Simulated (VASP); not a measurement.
# Si (I4/mmm) in VASP: a series of runs, part 2 of 2

VASP 6.6.1. The steps go on from the part before.

### Step 3. Single point, PBE

File INCAR:

```
SYSTEM = Si
ALGO     = Normal         ! electronic algorithm
EDIFF    = 1E-6           ! SCF threshold, eV
ENCUT    = 500            ! plane-wave cutoff, eV
GGA      = PE             ! functional
GGA_COMPAT= .FALSE.      
ISIF     = 2              ! what is computed and relaxed
ISMEAR   = 0              ! smearing method
LASPH    = .TRUE.         ! aspherical terms in the spheres
LCHARG   = .FALSE.        ! write CHGCAR
LREAL    = .FALSE.        ! projectors in reciprocal space
LWAVE    = .FALSE.        ! write WAVECAR
NBANDS   = 16             ! bands
NELM     = 120            ! most SCF steps
PREC     = Accurate       ! precision mode
SIGMA    = 0.03           ! smearing width, eV
```

File KPOINTS:

```
k-points
0
G
  4 4 4
  0 0 0
```

File POSCAR:

```
Si
1.0
   -3.5822262691      3.5822262691      1.6566617414
    3.5822262691     -3.5822262691      1.6566617414
    3.5822262691      3.5822262691     -1.6566617414
Si
4
Direct
    0.1788010600      0.1788010600      0.3576021200
    0.8211989400      0.8211989400      0.6423978800
    0.1788010600      0.8211989400      0.0000000000
    0.8211989400      0.1788010600      0.0000000000
```

Potentials or basis: VASP PAW PBE potentials, release 64 (Si).

Command:

```sh
$ cat potpaw_PBE.64/Si/POTCAR > POTCAR
$ mpirun -np 1 vasp_std > vasp.out
```

Wall time 23 s (1 thread of Intel Xeon Platinum 8259CL at 2.50GHz (Skylake/Cascade Lake), shared host); peak memory 0.22 GiB.

It converged, with:

```yaml
Free_energy: -19.6811 eV
Pressure: 5.4 GPa
Largest_force: 2.715 eV/Å
Band_gap_on_the_k_mesh: zero (band 8 reaches 6.16 eV, above the bottom of band 9 at 5.04 eV)
```

Forces on the atoms (eV/Å):
```
Si  -1.920 -1.920  0.000
Si   1.920  1.920  0.000
Si   1.920 -1.920  0.000
Si  -1.920  1.920  0.000
```

Stress tensor (GPa, compression positive):
```
-5.39  0.00  0.00
 0.00 -5.39  0.00
 0.00  0.00 26.97
```

Levels at points of the mesh, in eV from the Fermi level:
```csv
k point,band 5,band 6,band 7,band 8,band 9,band 10,band 11,band 12
"(0.00, 0.00, 0.00)",-4.22,-0.79,-0.31,-0.31,-0.27,-0.27,2.31,3.46
"(0.50, 0.00, 0.00)",-4.73,-3.70,-2.29,-2.19,0.31,1.13,2.17,2.79
"(0.50, 0.50, 0.00)",-3.57,-3.17,-0.54,-0.36,1.05,2.21,3.34,3.43
"(0.50, 0.50, 0.50)",-1.18,-0.97,-0.97,0.43,0.57,1.06,2.50,4.26
```

Caveat: the k points lie up to 0.52 Å⁻¹ apart; forces of over 1 eV/Å act on the atoms, so gaps and moduli don't describe the material at rest.

### Step 4. Single point, PBE

File INCAR:

```
SYSTEM = Si
ALGO = Normal ; EDIFF = 1E-6
ENCUT = 500 ; GGA = PE
GGA_COMPAT = .FALSE. ; ISIF = 2
ISMEAR = 0 ; LASPH = .TRUE.
LCHARG = .FALSE. ; LREAL = .FALSE.
LWAVE = .FALSE. ; NBANDS = 16
NELM = 120 ; PREC = Accurate
SIGMA = 0.03
```

KPOINTS is that of step 3.

File POSCAR:

```
Si
1.0
   -3.0469726728      3.0469726728      2.2898274277
    3.0469726728     -3.0469726728      2.2898274277
    3.0469726728      3.0469726728     -2.2898274277
Si
4
Direct
    0.1788010600      0.1788010600      0.3576021200
    0.8211989400      0.8211989400      0.6423978800
    0.1788010600      0.8211989400      0.0000000000
    0.8211989400      0.1788010600      0.0000000000
```

Potentials or basis: VASP PAW PBE potentials, release 64 (Si).

Command:

```sh
$ cat potpaw_PBE.64/Si/POTCAR > POTCAR
$ mpirun -np 1 vasp_std > vasp.out
```

OUTCAR:

```text
SYSTEM = Si
   EDIFF = 1E-6
   ENCUT = 500
   GGA = PE
   ISIF = 2
   ISMEAR = 0
   LASPH = .TRUE.
   LREAL = .FALSE.
   NELM = 120
   PREC = Accurate

 ion  position               nearest neighbor table
   1  0.179  0.179  0.358-   3 2.18   4 2.18   2 2.60   2 2.60   2 3.08
   2  0.821  0.821  0.642-   3 2.18   4 2.18   1 2.60   1 2.60   1 3.08
   3  0.179  0.821  0.000-   1 2.18   2 2.18   4 2.60   4 2.60   4 3.08
   4  0.821  0.179  0.000-   1 2.18   2 2.18   3 2.60   3 2.60   3 3.08

[... 433 lines left out ...]
  Direction    XX          YY          ZZ          XY          YZ          ZX
  --------------------------------------------------------------------------------------
  -------------------------------------------------------------------------------------
  Total        9.7338609      9.7338609    -10.2617442      0.0000000      0.0000000      0.0000000
  in kB      183.3985318    183.3985318   -193.3445362      0.0000000      0.0000000      0.0000000
  external PRESSURE =      57.8175091 kB  Pullay stress =       0.0000000 kB

 VOLUME and BASIS-vectors are now :
 -----------------------------------------------------------------------------
  energy-cutoff  :      500.00
  volume of cell :       85.04
      direct lattice vectors                 reciprocal lattice vectors
    -3.046972673  3.046972673  2.289827428     0.000000000  0.164097304  0.218357067
     3.046972673 -3.046972673  2.289827428     0.164097304  0.000000000  0.218357067
     3.046972673  3.046972673 -2.289827428     0.164097304  0.164097304  0.000000000

 POSITION                                       TOTAL-FORCE (eV/Angst)
 -----------------------------------------------------------------------------------
      1.08960      1.08960     -0.00000         2.586666      2.586666     -0.000000
      1.95737      1.95737      2.28983        -2.586666     -2.586666      0.000000
      1.95737     -1.95737      2.28983        -2.586666      2.586666      0.000000
     -1.95737      1.95737      2.28983         2.586666     -2.586666      0.000000
 -----------------------------------------------------------------------------------
    total drift:                               -0.000000     -0.000000      0.000000

  FREE ENERGIE OF THE ION-ELECTRON SYSTEM (eV)
  ---------------------------------------------------
  free  energy   TOTEN  =       -19.4477841620 eV

  energy  without entropy=      -19.4457715905  energy(sigma->0) =      -19.44677788
```

OSZICAR:

```text
N       E                     dE             d eps       ncg     rms          rms(c)
DAV:   1     0.257655393331E+02    0.25766E+02   -0.55311E+03   416   0.781E+02
DAV:   2    -0.183576265996E+02   -0.44123E+02   -0.40387E+02   560   0.116E+02
DAV:   3    -0.201968488813E+02   -0.18392E+01   -0.18242E+01   560   0.227E+01
DAV:   4    -0.202206911428E+02   -0.23842E-01   -0.23836E-01   536   0.329E+00
DAV:   5    -0.202211844747E+02   -0.49333E-03   -0.49332E-03   568   0.451E-01    0.734E+00
DAV:   6    -0.195548411886E+02    0.66634E+00   -0.66638E-01   496   0.443E+00    0.414E+00
DAV:   7    -0.194475107505E+02    0.10733E+00   -0.47334E-01   568   0.337E+00    0.123E+00
DAV:   8    -0.194473394293E+02    0.17132E-03   -0.68183E-02   496   0.148E+00    0.351E-01
DAV:   9    -0.194475034640E+02   -0.16403E-03   -0.28500E-03   480   0.305E-01    0.184E-01
DAV:  10    -0.194477386069E+02   -0.23514E-03   -0.41850E-04   512   0.110E-01    0.445E-02
DAV:  11    -0.194477814577E+02   -0.42851E-04   -0.79999E-05   552   0.513E-02    0.177E-02
DAV:  12    -0.194477831555E+02   -0.16978E-05   -0.91688E-06   544   0.171E-02    0.867E-03
DAV:  13    -0.194477842408E+02   -0.10853E-05   -0.27579E-06   480   0.869E-03    0.268E-03
DAV:  14    -0.194477841620E+02    0.78884E-07   -0.87728E-08   248   0.172E-03
   1 F= -.19447784E+02 E0= -.19446778E+02  d E =-.201257E-02
```

stdout:

```text
POSCAR found type information on POSCAR Si
 POSCAR found :  1 types and       4 ions
 scaLAPACK will be used
 LDA part: xc-table for (Slater+PW92), standard interpolation
 POSCAR, INCAR and KPOINTS ok, starting setup
 FFT: planning ... GRIDC
 FFT: planning ... GRID_SOFT
 FFT: planning ... GRID
 WAVECAR not read
 entering main loop
```

It took 17 s on 1 thread of Intel Xeon Platinum 8259CL at 2.50GHz (Skylake/Cascade Lake), shared host; peak memory 0.19 GiB.

What came out:

| Quantity | Value |
| --- | --- |
| Free energy | -19.4478 eV |
| Pressure | 5.8 GPa |
| Largest force | 3.658 eV/Å |
| Band gap on the k mesh | zero (band 8 reaches 5.52 eV, above the bottom of band 9 at 4.98 eV) |

Forces in eV/Å, atoms in the order of the input:
```
Si   2.587  2.587  0.000
Si  -2.587 -2.587  0.000
Si  -2.587  2.587  0.000
Si   2.587 -2.587  0.000
```

Caveat: the k points lie up to 0.43 Å⁻¹ apart; forces of over 1 eV/Å act on the atoms, so gaps and moduli don't describe the material at rest.

### Step 5. Summary

```tsv
cell	gap on the mesh (eV)	pressure (GPa)	largest force (eV/Å)
a = 5.035 Å, angles 98.9, 98.9, 133.5°, 4 atoms	none	1.3	0.60
a = 5.330 Å, angles 95.5, 95.5, 143.8°, 4 atoms	none	5.4	2.72
a = 4.880 Å, angles 102.7, 102.7, 124.0°, 4 atoms	none	5.8	3.66
```

Alike in all rows: task single point; level PBE; potentials or basis VASP PAW PBE potentials, release 64 (Si); no spin polarisation; k mesh 4 × 4 × 4; cutoff (eV) 500; smearing gaussian 0.03 eV.

Caveats: all runs use coarse meshes; forces of over 1 eV/Å act on the atoms, so gaps and moduli don't describe the material at rest (some runs).

Total energies depend on the potentials used, so only differences within one code and one set of settings carry meaning.
